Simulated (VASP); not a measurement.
# SnCl (P6_3mc) in VASP: reference runs

Aim: a first look at SnCl with PBE, on the cell as given and on a disturbed one, then over a range of volumes.

Program: VASP 6.6.1. These are calculated values, not measurements. Logs are shortened: lines on timing, memory, paths and dates and some standing lists are left out, and cuts for length are marked.

## 1. The crystal as given

It takes space group P6_3mc (No. 186, hexagonal). The conventional cell has a = 3.498 Å, b = 3.498 Å, c = 10.062 Å, α = 90.00°, β = 90.00°, γ = 120.00°. Sn (site symmetry 3m) is surrounded by 1 Cl at 2.68 Å. Cl (site symmetry 3m) is surrounded by 1 Sn at 2.68 Å.

The cell comes from a database or a generator and needn't be the stable form of this composition.

## 2. Single point, PBE

INCAR

```
ALGO     = Normal         # electronic algorithm
EDIFF    = 1E-7           # SCF threshold, eV
ENCUT    = 520            # plane-wave cutoff, eV
GGA      = PE             # functional
ISIF     = 2              # what is computed and relaxed
ISMEAR   = -1             # smearing method
LASPH    = True           # aspherical terms in the spheres
LCHARG   = False          # write CHGCAR
LREAL    = False          # projectors in reciprocal space
LWAVE    = False          # write WAVECAR
NBANDS   = 29             # bands
NELM     = 80             # most SCF steps
PREC     = Accurate       # precision mode
SIGMA    = 0.05           # smearing width, eV
```

KPOINTS

```
k-points
0
Gamma
  9 9 3
```

POSCAR

```
SnCl
1.0
    3.4975457026      0.0000000000      0.0000000000
   -1.7487728513      3.0289634293      0.0000000000
    0.0000000000      0.0000000000     10.0622090000
Sn Cl
2 2
Direct
    0.6666666667      0.3333333333      0.8205100000
    0.3333333333      0.6666666667      0.3205100000
    0.6666666667      0.3333333333      0.5544910000
    0.3333333333      0.6666666667      0.0544910000
```

Potentials or basis: VASP PAW PBE potentials, release 64 (Sn_d, Cl).

Command:

```sh
$ cat potpaw_PBE.64/Sn_d/POTCAR potpaw_PBE.64/Cl/POTCAR > POTCAR
$ mpirun -np 1 vasp_std > vasp.out
```

OUTCAR:

```text
EDIFF = 1E-7
   ENCUT = 520
   GGA = PE
   ISIF = 2
   ISMEAR = -1
   LASPH = True
   LREAL = False
   NELM = 80
   PREC = Accurate

 ion  position               nearest neighbor table
   1  0.667  0.333  0.821-   3 2.68   4 3.10   4 3.10   4 3.10
   2  0.333  0.667  0.321-   4 2.68   3 3.10   3 3.10   3 3.10
   3  0.667  0.333  0.554-   1 2.68   2 3.10   2 3.10   2 3.10
   4  0.333  0.667  0.054-   2 2.68   1 3.10   1 3.10   1 3.10

  LATTYP: Found a hexagonal cell.
 ALAT       =     3.4975457026
 C/A-ratio  =     2.8769342435

  Lattice vectors:

 A1 = (   3.4975457026,   0.0000000000,   0.0000000000)
 A2 = (  -1.7487728513,   3.0289634293,   0.0000000000)
 A3 = (   0.0000000000,   0.0000000000,  10.0622090000)

Analysis of symmetry for initial positions (statically):
=====================================================================
 Subroutine PRICEL returns:
 Original cell was already a primitive cell.

 Routine SETGRP: Setting up the symmetry group for a
 hexagonal supercell.

 Subroutine GETGRP returns: Found 12 space group operations
 (whereof  6 operations were pure point group operations)
 out of a pool of 24 trial point group operations.

The static configuration has the point symmetry C_3v.
 The point group associated with its full space group is C_6v.

Analysis of symmetry for dynamics (positions and initial velocities):
=====================================================================
 Subroutine PRICEL returns:
 Original cell was already a primitive cell.

 Routine SETGRP: Setting up the symmetry group for a
 hexagonal supercell.

 Subroutine GETGRP returns: Found 12 space group operations
 (whereof  6 operations were pure point group operations)
 out of a pool of 24 trial point group operations.

The dynamic configuration has the point symmetry C_3v.
 The point group associated with its full space group is C_6v.

 Subroutine INISYM returns: Found 12 space group operations
 (whereof  6 operations are pure point group operations),
 and found     1 'primitive' translations

----------------------------------------------------------------------------------------

                                     Primitive cell

  volume of cell :     106.5984

  direct lattice vectors                    reciprocal lattice vectors
     3.497545703  0.000000000  0.000000000     0.285914777  0.165072974  0.000000000
    -1.748772851  3.028963429  0.000000000     0.000000000  0.330145947  0.000000000
     0.000000000  0.000000000 10.062209000     0.000000000  0.000000000  0.099381756

  length of vectors
     3.497545703  3.497545703 10.062209000     0.330145947  0.330145947  0.099381756

  position of ions in fractional coordinates (direct lattice)
     0.666666667  0.333333333  0.820510000
     0.333333333  0.666666667  0.320510000
     0.666666667  0.333333333  0.554491000
     0.333333333  0.666666667  0.054491000

  ion indices of the primitive-cell ions
   primitive index   ion index
                 1           1
                 2           2
                 3           3
                 4           4

----------------------------------------------------------------------------------------

 KPOINTS: k-points

Automatic generation of k-mesh.
 Grid dimensions read from file:
 generate k-points for:    9    9    3

 Generating k-lattice:

  Cartesian coordinates                     Fractional coordinates (reciprocal lattice)
     0.031768309  0.018341442  0.000000000     0.111111111  0.000000000  0.000000000
     0.000000000  0.036682883  0.000000000     0.000000000  0.111111111  0.000000000
     0.000000000  0.000000000  0.033127252     0.000000000  0.000000000  0.333333333

  Length of vectors
     0.036682883  0.036682883  0.033127252

  Shift w.r.t. Gamma in fractional coordinates (k-lattice)
     0.000000000  0.000000000  0.000000000

 Subroutine IBZKPT returns following result:
 ===========================================

 Found     24 irreducible k-points:

 Following reciprocal coordinates:
            Coordinates               Weight
  0.000000  0.000000  0.000000      1.000000
  0.111111 -0.000000  0.000000      6.000000
  0.222222 -0.000000  0.000000      6.000000
  0.333333 -0.000000  0.000000      6.000000
  0.444444 -0.000000  0.000000      6.000000
  0.111111  0.111111  0.000000      6.000000
[... 16 lines left out ...]
  0.333333  0.222222  0.333333     24.000000
  0.333333  0.333333  0.333333      4.000000
   k-points           NKPTS =     24   k-points in BZ     NKDIM =     24   number of bands    NBANDS=     29
   number of dos      NEDOS =    301   number of ions     NIONS =      4
   total plane-waves  NPLWV =  62720
   dimension x,y,z NGX =    28 NGY =   28 NGZ =   80
   dimension x,y,z NGXF=    56 NGYF=   56 NGZF=  160
   ions per type =               2   2
   NGX,Y,Z   is equivalent  to a cutoff of  13.31, 13.31, 13.22 a.u.
   NGXF,Y,Z  is equivalent  to a cutoff of  26.62, 26.62, 26.43 a.u.
 SYSTEM =  unknown system
   PREC   = accura    normal or accurate (medium, high low for compatibility)
   ISTART =      0    job   : 0-new  1-cont  2-samecut
   ICHARG =      2    charge: 1-file 2-atom 10-const
   ISPIN  =      1    spin polarized calculation?
   LNONCOLLINEAR =      F non collinear calculations
   LSORBIT =      F    spin-orbit coupling
   LASPH  =      T    aspherical Exc in radial PAW
   ENCUT  =  520.0 eV  38.22 Ry    6.18 a.u.   6.50  6.50 18.71*2*pi/ulx,y,z
   NELM   =     80;   NELMIN=  2; NELMDL= -5     # of ELM steps
   EDIFF  = 0.1E-06   stopping-criterion for ELM
   LREAL  =      F    real-space projection
   EDIFFG = 0.1E-05   stopping-criterion for IOM
   NSW    =      0    number of steps for IOM
   IBRION =     -1    ionic relax: 0-MD 1-quasi-New 2-CG
   NFREE  =      0    steps in history (QN), initial steepest desc. (CG)
   ISIF   =      2    stress and relaxation
   ISYM   =      2    0-nonsym 1-usesym 2-fastsym
   POTIM  = 0.5000    time-step for ionic-motion
   TEBEG  =    0.0;   TEEND  =   0.0 temperature during run
   PSTRESS=    0.0 pullay stress
   NELECT =      42.0000    total number of electrons
   NUPDOWN=      -1.0000    fix difference up-down
   EMIN   =  10.00;   EMAX   =-10.00  energy-range for DOS
   EFERMI =   0.00;   METHOD = LEGACY
   ISMEAR =    -1;   SIGMA  =   0.05  broadening in eV -4-tet -1-fermi 0-gaus
   EFERMI_NEDOS =   21; number of points for ismear=-14 and -15
   IALGO  =     38    algorithm
   IMIX   =      4    mixing-type and parameters
     AMIX     =   0.40;   BMIX     =  1.00
     AMIX_MAG =   1.60;   BMIX_MAG =  1.00
  volume/ion in A,a.u.               =      26.65       179.84
  Fermi-wavevector in a.u.,A,eV,Ry     =   1.200165  2.267983 19.597782  1.440396
  Thomas-Fermi vector in A             =   2.336008
   LORBIT       =      0    0 simple, 1 ext, 2 COOP (PROOUT), +10 PAW based schemes
   GGA     = PE    functional components
   LHFCALC =     F    Hartree Fock is set to
   AEXX    =    0.0000 exact exchange contribution
   IVDW    =     0    specifies the selected vdW correction
   LEPSILON=     F    determine dielectric tensor
   LRPA    =     F    only Hartree local field effects (RPA)
 non-spin polarized calculation
  energy-cutoff  :      520.00
  volume of cell :      106.60
 maximum number of plane-waves:      2924
 NGX is ok and might be reduce to    28
   NGX = 13   NGY = 13   NGZ = 37

 number of electron      41.9999995 magnetization

 Free energy of the ion-electron system (eV)
  ---------------------------------------------------
  ext. energy  EPLUGINS =         0.00000000
  ---------------------------------------------------
  free energy    TOTEN  =       -13.41026979 eV

  energy without entropy =      -13.40082651  energy(sigma->0) =      -13.40554815

 E-fermi :   4.8009     XC(G=0):  -9.3834

 val. band max:        4.6514338522   @ k =   0.3333   0.1111   0.3333
 cond. band min:       4.8144980450   @ k =   0.2222   0.2222   0.0000
 fundamental gap:      0.1630641928
 Fermi energy:         4.8008676185

 k-point     1 :       0.0000    0.0000    0.0000
  band No.  band energies     occupation
      1     -16.7665      2.00000
      2     -16.7590      2.00000
      3     -16.6990      2.00000
      4     -16.6990      2.00000
      5     -16.6990      2.00000
      6     -16.6990      2.00000
[... 21 lines left out ...]
     28      12.0824      0.00000
     29      15.2019      0.00000

 k-point     2 :       0.1111   -0.0000    0.0000
  band No.  band energies     occupation
      1     -16.7601      2.00000
      2     -16.7531      2.00000
      3     -16.7000      2.00000
      4     -16.6998      2.00000
      5     -16.6878      2.00000
      6     -16.6878      2.00000
[... 21 lines left out ...]
     28      12.5562      0.00000
     29      14.0555      0.00000

 k-point     3 :       0.2222   -0.0000    0.0000
  band No.  band energies     occupation
      1     -16.7489      2.00000
      2     -16.7439      2.00000
      3     -16.6979      2.00000
      4     -16.6963      2.00000
      5     -16.6910      2.00000
      6     -16.6908      2.00000
[... 21 lines left out ...]
     28      12.5706      0.00000
     29      13.6068      0.00000

 k-point     4 :       0.3333   -0.0000    0.0000
  band No.  band energies     occupation
      1     -16.7469      2.00000
      2     -16.7446      2.00000
      3     -16.7072      2.00000
      4     -16.7065      2.00000
      5     -16.6846      2.00000
      6     -16.6814      2.00000
[... 597 lines left out ...]
     28      12.6957      0.00000
     29      13.7197      0.00000

 k-point    23 :       0.3333    0.2222    0.3333
  band No.  band energies     occupation
      1     -16.7149      2.00000
      2     -16.7144      2.00000
      3     -16.7098      2.00000
      4     -16.7096      2.00000
      5     -16.6936      2.00000
      6     -16.6932      2.00000
[... 21 lines left out ...]
     28      12.6308      0.00000
     29      13.3768      0.00000

 k-point    24 :       0.3333    0.3333    0.3333
  band No.  band energies     occupation
      1     -16.7069      2.00000
      2     -16.7069      2.00000
      3     -16.7027      2.00000
      4     -16.7021      2.00000
      5     -16.6988      2.00000
      6     -16.6988      2.00000
[... 21 lines left out ...]
     28      12.7140      0.00000
     29      13.5524      0.00000

------------------------ aborting loop because EDIFF is reached ----------------------------------------

  FORCE on cell =-STRESS in cart. coord.  units (eV):
  Direction    XX          YY          ZZ          XY          YZ          ZX
  --------------------------------------------------------------------------------------
  -------------------------------------------------------------------------------------
  Total       -0.1277442     -0.1277442     -0.2785101     -0.0000000      0.0000000      0.0000000
  in kB       -1.9199993     -1.9199993     -4.1860147     -0.0000000      0.0000000      0.0000000
  external PRESSURE =      -2.6753378 kB  Pullay stress =       0.0000000 kB

 VOLUME and BASIS-vectors are now :
 -----------------------------------------------------------------------------
  energy-cutoff  :      520.00
  volume of cell :      106.60
      direct lattice vectors                 reciprocal lattice vectors
     3.497545703  0.000000000  0.000000000     0.285914777  0.165072974  0.000000000
    -1.748772851  3.028963429  0.000000000     0.000000000  0.330145947  0.000000000
     0.000000000  0.000000000 10.062209000     0.000000000  0.000000000  0.099381756

 POSITION                                       TOTAL-FORCE (eV/Angst)
 -----------------------------------------------------------------------------------
      1.74877      1.00965      8.25614        -0.000000      0.000000     -0.102987
     -0.00000      2.01931      3.22504        -0.000000     -0.000000     -0.102987
      1.74877      1.00965      5.57940         0.000000     -0.000000      0.102987
     -0.00000      2.01931      0.54830         0.000000      0.000000      0.102987
 -----------------------------------------------------------------------------------
    total drift:                                0.000000      0.000000     -0.000890

  FREE ENERGIE OF THE ION-ELECTRON SYSTEM (eV)
  ---------------------------------------------------
  free  energy   TOTEN  =       -13.4102697871 eV

  energy  without entropy=      -13.4008265114  energy(sigma->0) =      -13.40554815
```

Wall time 67 s (1 thread of Intel Xeon Platinum 8488C (Sapphire Rapids), shared host); peak memory 0.26 GiB.

What came out:

* Free energy: -13.4103 eV
* Pressure: -0.3 GPa
* Largest force: 0.103 eV/Å
* Band gap on the k mesh: none (metal or under the smearing width)

Forces on the atoms (eV/Å):
```
Sn   0.000  0.000 -0.103
Sn   0.000  0.000 -0.103
Cl   0.000  0.000  0.103
Cl   0.000  0.000  0.103
```

Levels at points of the mesh, in eV from the Fermi level:
| k point | band 16 | band 17 | band 18 | band 19 | band 20 | band 21 | band 22 | band 23 | band 24 | band 25 |
| --- | --- | --- | --- | --- | --- | --- | --- | --- | --- | --- |
| (0.00, 0.00, 0.00) | -1.72 | -1.59 | -1.59 | -1.53 | -1.53 | 0.89 | 4.18 | 6.06 | 6.06 | 6.52 |

[end of part 1 of 2]
